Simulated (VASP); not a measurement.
# Na2S (Fm-3m) in VASP: single point with PBE

Aim: the single point of Na2S with PBE.

All numbers are computed with VASP 6.6.1; they aren't measurements. Logs are shortened: lines on timing, memory, paths and dates and some standing lists are left out, and cuts for length are marked.

## 1. The cell of the first run

Symmetry: Fm-3m, No. 225, cubic system. The conventional cell has a = 6.567 Å, b = 6.567 Å, c = 6.567 Å, α = 90.00°, β = 90.00°, γ = 90.00°. Na (site symmetry -43m) has 4 S at 2.84 Å and 6 Na at 3.28 Å within 3.7 Å. S (site symmetry m-3m) has 8 Na at 2.84 Å within 3.7 Å.

## 2. Single point, PBE

Input file INCAR:

```
SYSTEM = Na2S
PREC = Accurate
ENCUT = 520
EDIFF = 1E-6
ISMEAR = -1
SIGMA = 0.01
LREAL = .FALSE.
LASPH = .TRUE.
NELM = 100
ALGO = Normal
ISIF = 2
LWAVE = .FALSE.
LCHARG = .FALSE.
GGA = PE
NBANDS = 17
```

Input file KPOINTS:

```
regular mesh
0
G
  7 7 7
  0 0 0
```

Input file POSCAR:

```
Na2S
1.0
    0.0000000000      3.2836202823      3.2836202823
    3.2836202823      0.0000000000      3.2836202823
    3.2836202823      3.2836202823      0.0000000000
Na S
2 1
Direct
    0.2500000000      0.2500000000      0.2500000000
    0.7500000000      0.7500000000      0.7500000000
    0.0000000000      0.0000000000      0.0000000000
```

Potentials or basis: VASP PAW PBE potentials, release 64 (Na_pv, S).

Run with:

```
cat potpaw_PBE.64/Na_pv/POTCAR potpaw_PBE.64/S/POTCAR > POTCAR
mpirun -np 1 vasp_std > vasp.out
```

OUTCAR:

```text
SYSTEM = Na2S
   PREC = Accurate
   ENCUT = 520
   EDIFF = 1E-6
   ISMEAR = -1
   LREAL = .FALSE.
   LASPH = .TRUE.
   NELM = 100
   ISIF = 2
   GGA = PE

 ion  position               nearest neighbor table
   1  0.250  0.250  0.250-
   2  0.750  0.750  0.750-
   3  0.000  0.000  0.000-

  LATTYP: Found a face centered cubic cell.
 ALAT       =     6.5672405646

  Lattice vectors:

 A1 = (   0.0000000000,   3.2836202823,   3.2836202823)
 A2 = (   3.2836202823,   0.0000000000,   3.2836202823)
 A3 = (   3.2836202823,   3.2836202823,   0.0000000000)

Analysis of symmetry for initial positions (statically):
=====================================================================
 Subroutine PRICEL returns:
 Original cell was already a primitive cell.

 Routine SETGRP: Setting up the symmetry group for a
 face centered cubic supercell.

 Subroutine GETGRP returns: Found 48 space group operations
 (whereof 48 operations were pure point group operations)
 out of a pool of 48 trial point group operations.

The static configuration has the point symmetry O_h .

Analysis of symmetry for dynamics (positions and initial velocities):
=====================================================================
 Subroutine PRICEL returns:
 Original cell was already a primitive cell.

 Routine SETGRP: Setting up the symmetry group for a
 face centered cubic supercell.

 Subroutine GETGRP returns: Found 48 space group operations
 (whereof 48 operations were pure point group operations)
 out of a pool of 48 trial point group operations.

The dynamic configuration has the point symmetry O_h .

 Subroutine INISYM returns: Found 48 space group operations
 (whereof 48 operations are pure point group operations),
 and found     1 'primitive' translations

----------------------------------------------------------------------------------------

                                     Primitive cell

  volume of cell :      70.8091

  direct lattice vectors                    reciprocal lattice vectors
     0.000000000  3.283620282  3.283620282    -0.152270956  0.152270956  0.152270956
     3.283620282  0.000000000  3.283620282     0.152270956 -0.152270956  0.152270956
     3.283620282  3.283620282  0.000000000     0.152270956  0.152270956 -0.152270956

  length of vectors
     4.643740337  4.643740337  4.643740337     0.263741033  0.263741033  0.263741033

  position of ions in fractional coordinates (direct lattice)
     0.250000000  0.250000000  0.250000000
     0.750000000  0.750000000  0.750000000
     0.000000000  0.000000000  0.000000000

  ion indices of the primitive-cell ions
   primitive index   ion index
                 1           1
                 2           2
                 3           3

----------------------------------------------------------------------------------------

 KPOINTS: regular mesh

Automatic generation of k-mesh.
 Grid dimensions read from file:
 generate k-points for:    7    7    7

 Generating k-lattice:

  Cartesian coordinates                     Fractional coordinates (reciprocal lattice)
    -0.021752994  0.021752994  0.021752994     0.142857143  0.000000000  0.000000000
     0.021752994 -0.021752994  0.021752994     0.000000000  0.142857143  0.000000000
     0.021752994  0.021752994 -0.021752994     0.000000000  0.000000000  0.142857143

  Length of vectors
     0.037677290  0.037677290  0.037677290

  Shift w.r.t. Gamma in fractional coordinates (k-lattice)
     0.000000000  0.000000000  0.000000000

 Subroutine IBZKPT returns following result:
 ===========================================

 Found     20 irreducible k-points:

 Following reciprocal coordinates:
            Coordinates               Weight
  0.000000  0.000000  0.000000      1.000000
  0.142857  0.000000  0.000000      8.000000
  0.285714  0.000000  0.000000      8.000000
  0.428571  0.000000  0.000000      8.000000
  0.142857  0.142857  0.000000      6.000000
  0.285714  0.142857  0.000000     24.000000
[... 12 lines left out ...]
 -0.428571  0.428571  0.142857     24.000000
 -0.285714  0.428571  0.142857     24.000000
   k-points           NKPTS =     20   k-points in BZ     NKDIM =     20   number of bands    NBANDS=     17
   number of dos      NEDOS =    301   number of ions     NIONS =      3
   total plane-waves  NPLWV =  46656
   dimension x,y,z NGX =    36 NGY =   36 NGZ =   36
   dimension x,y,z NGXF=    72 NGYF=   72 NGZF=   72
   ions per type =               2   1
   NGX,Y,Z   is equivalent  to a cutoff of  12.89, 12.89, 12.89 a.u.
   NGXF,Y,Z  is equivalent  to a cutoff of  25.78, 25.78, 25.78 a.u.
 SYSTEM =  Na2S
   PREC   = accura    normal or accurate (medium, high low for compatibility)
   ISTART =      0    job   : 0-new  1-cont  2-samecut
   ICHARG =      2    charge: 1-file 2-atom 10-const
   ISPIN  =      1    spin polarized calculation?
   LNONCOLLINEAR =      F non collinear calculations
   LSORBIT =      F    spin-orbit coupling
   LASPH  =      T    aspherical Exc in radial PAW
   ENCUT  =  520.0 eV  38.22 Ry    6.18 a.u.   8.63  8.63  8.63*2*pi/ulx,y,z
   NELM   =    100;   NELMIN=  2; NELMDL= -5     # of ELM steps
   EDIFF  = 0.1E-05   stopping-criterion for ELM
   LREAL  =      F    real-space projection
   EDIFFG = 0.1E-04   stopping-criterion for IOM
   NSW    =      0    number of steps for IOM
   IBRION =     -1    ionic relax: 0-MD 1-quasi-New 2-CG
   NFREE  =      0    steps in history (QN), initial steepest desc. (CG)
   ISIF   =      2    stress and relaxation
   ISYM   =      2    0-nonsym 1-usesym 2-fastsym
   POTIM  = 0.5000    time-step for ionic-motion
   TEBEG  =    0.0;   TEEND  =   0.0 temperature during run
   PSTRESS=    0.0 pullay stress
   NELECT =      20.0000    total number of electrons
   NUPDOWN=      -1.0000    fix difference up-down
   EMIN   =  10.00;   EMAX   =-10.00  energy-range for DOS
   EFERMI =   0.00;   METHOD = LEGACY
   ISMEAR =    -1;   SIGMA  =   0.01  broadening in eV -4-tet -1-fermi 0-gaus
   EFERMI_NEDOS =   21; number of points for ismear=-14 and -15
   IALGO  =     38    algorithm
   IMIX   =      4    mixing-type and parameters
     AMIX     =   0.40;   BMIX     =  1.00
     AMIX_MAG =   1.60;   BMIX_MAG =  1.00
  volume/ion in A,a.u.               =      23.60       159.28
  Fermi-wavevector in a.u.,A,eV,Ry     =   1.074126  2.029804 15.697677  1.153747
  Thomas-Fermi vector in A             =   2.209945
   LORBIT       =      0    0 simple, 1 ext, 2 COOP (PROOUT), +10 PAW based schemes
   GGA     = PE    functional components
   LHFCALC =     F    Hartree Fock is set to
   AEXX    =    0.0000 exact exchange contribution
   IVDW    =     0    specifies the selected vdW correction
   LEPSILON=     F    determine dielectric tensor
   LRPA    =     F    only Hartree local field effects (RPA)
 non-spin polarized calculation
  energy-cutoff  :      520.00
  volume of cell :       70.81
 maximum number of plane-waves:      1922
   NGX = 17   NGY = 17   NGZ = 17

 number of electron      19.9999995 magnetization

 Free energy of the ion-electron system (eV)
  ---------------------------------------------------
  ext. energy  EPLUGINS =         0.00000000
  ---------------------------------------------------
  free energy    TOTEN  =        -9.97622532 eV

  energy without entropy =       -9.97622532  energy(sigma->0) =       -9.97622532

 E-fermi :   0.3843     XC(G=0):  -7.7777

 val. band max:        0.1378645165   @ k =   0.0000   0.0000   0.0000
 cond. band min:       2.5840270826   @ k =   0.0000   0.0000   0.0000
 fundamental gap:      2.4461625661
 Fermi energy:         0.3842844919

 k-point     1 :       0.0000    0.0000    0.0000
  band No.  band energies     occupation
      1     -22.1297      2.00000
      2     -22.1297      2.00000
      3     -22.1297      2.00000
      4     -22.0781      2.00000
      5     -22.0781      2.00000
      6     -22.0781      2.00000
[... 9 lines left out ...]
     16       9.4658      0.00000
     17      11.2908      0.00000

 k-point     2 :       0.1429    0.0000    0.0000
  band No.  band energies     occupation
      1     -22.1280      2.00000
      2     -22.1273      2.00000
      3     -22.1273      2.00000
      4     -22.0820      2.00000
      5     -22.0808      2.00000
      6     -22.0808      2.00000
[... 9 lines left out ...]
     16       9.0385      0.00000
     17      10.7635      0.00000

 k-point     3 :       0.2857    0.0000    0.0000
  band No.  band energies     occupation
      1     -22.1231      2.00000
      2     -22.1205      2.00000
      3     -22.1205      2.00000
      4     -22.0918      2.00000
      5     -22.0883      2.00000
      6     -22.0883      2.00000
[... 9 lines left out ...]
     16       9.4706      0.00000
     17      10.3696      0.00000

 k-point     4 :       0.4286    0.0000    0.0000
  band No.  band energies     occupation
      1     -22.1153      2.00000
      2     -22.1105      2.00000
      3     -22.1105      2.00000
      4     -22.1034      2.00000
      5     -22.0989      2.00000
      6     -22.0989      2.00000
[... 9 lines left out ...]
     16      10.8179      0.00000
     17      10.9012      0.00000

 k-point     5 :       0.1429    0.1429    0.0000
  band No.  band energies     occupation
      1     -22.1317      2.00000
      2     -22.1317      2.00000
      3     -22.1176      2.00000
      4     -22.0926      2.00000
      5     -22.0768      2.00000
      6     -22.0768      2.00000
[... 9 lines left out ...]
     16       9.7322      0.00000
     17      11.7460      0.00000

 k-point     6 :       0.2857    0.1429    0.0000
  band No.  band energies     occupation
      1     -22.1315      2.00000
      2     -22.1308      2.00000
      3     -22.1070      2.00000
      4     -22.1055      2.00000
      5     -22.0790      2.00000
      6     -22.0784      2.00000
[... 9 lines left out ...]
     16      10.0677      0.00000
     17      11.2354      0.00000

 k-point     7 :       0.4286    0.1429    0.0000
  band No.  band energies     occupation
      1     -22.1273      2.00000
      2     -22.1247      2.00000
      3     -22.1203      2.00000
      4     -22.0933      2.00000
      5     -22.0868      2.00000
      6     -22.0851      2.00000
[... 9 lines left out ...]
     16      11.2478      0.00000
     17      11.3997      0.00000

 k-point     8 :      -0.4286    0.1429    0.0000
  band No.  band energies     occupation
      1     -22.1311      2.00000
      2     -22.1176      2.00000
      3     -22.1143      2.00000
      4     -22.0980      2.00000
      5     -22.0955      2.00000
      6     -22.0828      2.00000
[... 9 lines left out ...]
     16      10.6400      0.00000
     17      11.5661      0.00000
[... 123 lines left out ...]
      1     -22.1506      2.00000
      2     -22.1397      2.00000
      3     -22.1397      2.00000
      4     -22.0716      2.00000
      5     -22.0716      2.00000
      6     -22.0682      2.00000
[... 9 lines left out ...]
     16      11.7175      0.00000
     17      12.0616      0.00000

 k-point    16 :      -0.4286    0.4286    0.0000
  band No.  band energies     occupation
      1     -22.1531      2.00000
      2     -22.1378      2.00000
      3     -22.1371      2.00000
      4     -22.0746      2.00000
      5     -22.0741      2.00000
      6     -22.0656      2.00000
[... 9 lines left out ...]
     16      11.5668      0.00000
     17      12.4892      0.00000

 k-point    17 :       0.4286    0.2857    0.1429
  band No.  band energies     occupation
      1     -22.1387      2.00000
      2     -22.1236      2.00000
      3     -22.1227      2.00000
      4     -22.0917      2.00000
      5     -22.0874      2.00000
      6     -22.0727      2.00000
[... 9 lines left out ...]
     16      11.1667      0.00000
     17      11.7397      0.00000

 k-point    18 :      -0.4286    0.2857    0.1429
  band No.  band energies     occupation
      1     -22.1407      2.00000
      2     -22.1340      2.00000
      3     -22.1124      2.00000
      4     -22.0995      2.00000
      5     -22.0803      2.00000
      6     -22.0734      2.00000
[... 9 lines left out ...]
     16      10.7430      0.00000
     17      12.1615      0.00000

 k-point    19 :      -0.4286    0.4286    0.1429
  band No.  band energies     occupation
      1     -22.1485      2.00000
      2     -22.1418      2.00000
      3     -22.1268      2.00000
      4     -22.0847      2.00000
      5     -22.0705      2.00000
      6     -22.0694      2.00000
[... 9 lines left out ...]
     16      11.1400      0.00000
     17      12.4366      0.00000

 k-point    20 :      -0.2857    0.4286    0.1429
  band No.  band energies     occupation
      1     -22.1490      2.00000
      2     -22.1414      2.00000
      3     -22.1140      2.00000
      4     -22.0978      2.00000
      5     -22.0722      2.00000
      6     -22.0677      2.00000
[... 9 lines left out ...]
     16      10.5751      0.00000
     17      12.6397      0.00000

------------------------ aborting loop because EDIFF is reached ----------------------------------------

  FORCE on cell =-STRESS in cart. coord.  units (eV):
  Direction    XX          YY          ZZ          XY          YZ          ZX
  --------------------------------------------------------------------------------------
  -------------------------------------------------------------------------------------
  Total        0.0132086      0.0132086      0.0132086     -0.0000000      0.0000000      0.0000000
  in kB        0.2988678      0.2988678      0.2988678     -0.0000000      0.0000000      0.0000000
  external PRESSURE =       0.2988678 kB  Pullay stress =       0.0000000 kB

 VOLUME and BASIS-vectors are now :
 -----------------------------------------------------------------------------
  energy-cutoff  :      520.00
  volume of cell :       70.81
      direct lattice vectors                 reciprocal lattice vectors
     0.000000000  3.283620282  3.283620282    -0.152270956  0.152270956  0.152270956
     3.283620282  0.000000000  3.283620282     0.152270956 -0.152270956  0.152270956
     3.283620282  3.283620282  0.000000000     0.152270956  0.152270956 -0.152270956

 POSITION                                       TOTAL-FORCE (eV/Angst)
 -----------------------------------------------------------------------------------
      1.64181      1.64181      1.64181         0.000000      0.000000      0.000000
      4.92543      4.92543      4.92543        -0.000000     -0.000000     -0.000000
      0.00000      0.00000      0.00000         0.000000     -0.000000     -0.000000
 -----------------------------------------------------------------------------------
    total drift:                                0.000000      0.000000      0.000000

  FREE ENERGIE OF THE ION-ELECTRON SYSTEM (eV)
  ---------------------------------------------------
  free  energy   TOTEN  =        -9.9762253190 eV

  energy  without entropy=       -9.9762253190  energy(sigma->0) =       -9.97622532
```

Wall time 10 s (1 thread of Intel Xeon 6975P-C (Granite Rapids), shared host); peak memory 0.19 GiB.

Results:

```yaml
Free_energy: -9.9762 eV
Pressure: 0.0 GPa
Band_gap_on_the_k_mesh: 2.45 eV
```

Levels at points of the mesh, in eV from the valence-band top:
```csv
k point,band 7,band 8,band 9,band 10,band 11,band 12,band 13,band 14
"(0.00, 0.00, 0.00)",-10.13,0.00,0.00,0.00,2.45,7.70,7.70,7.70
```
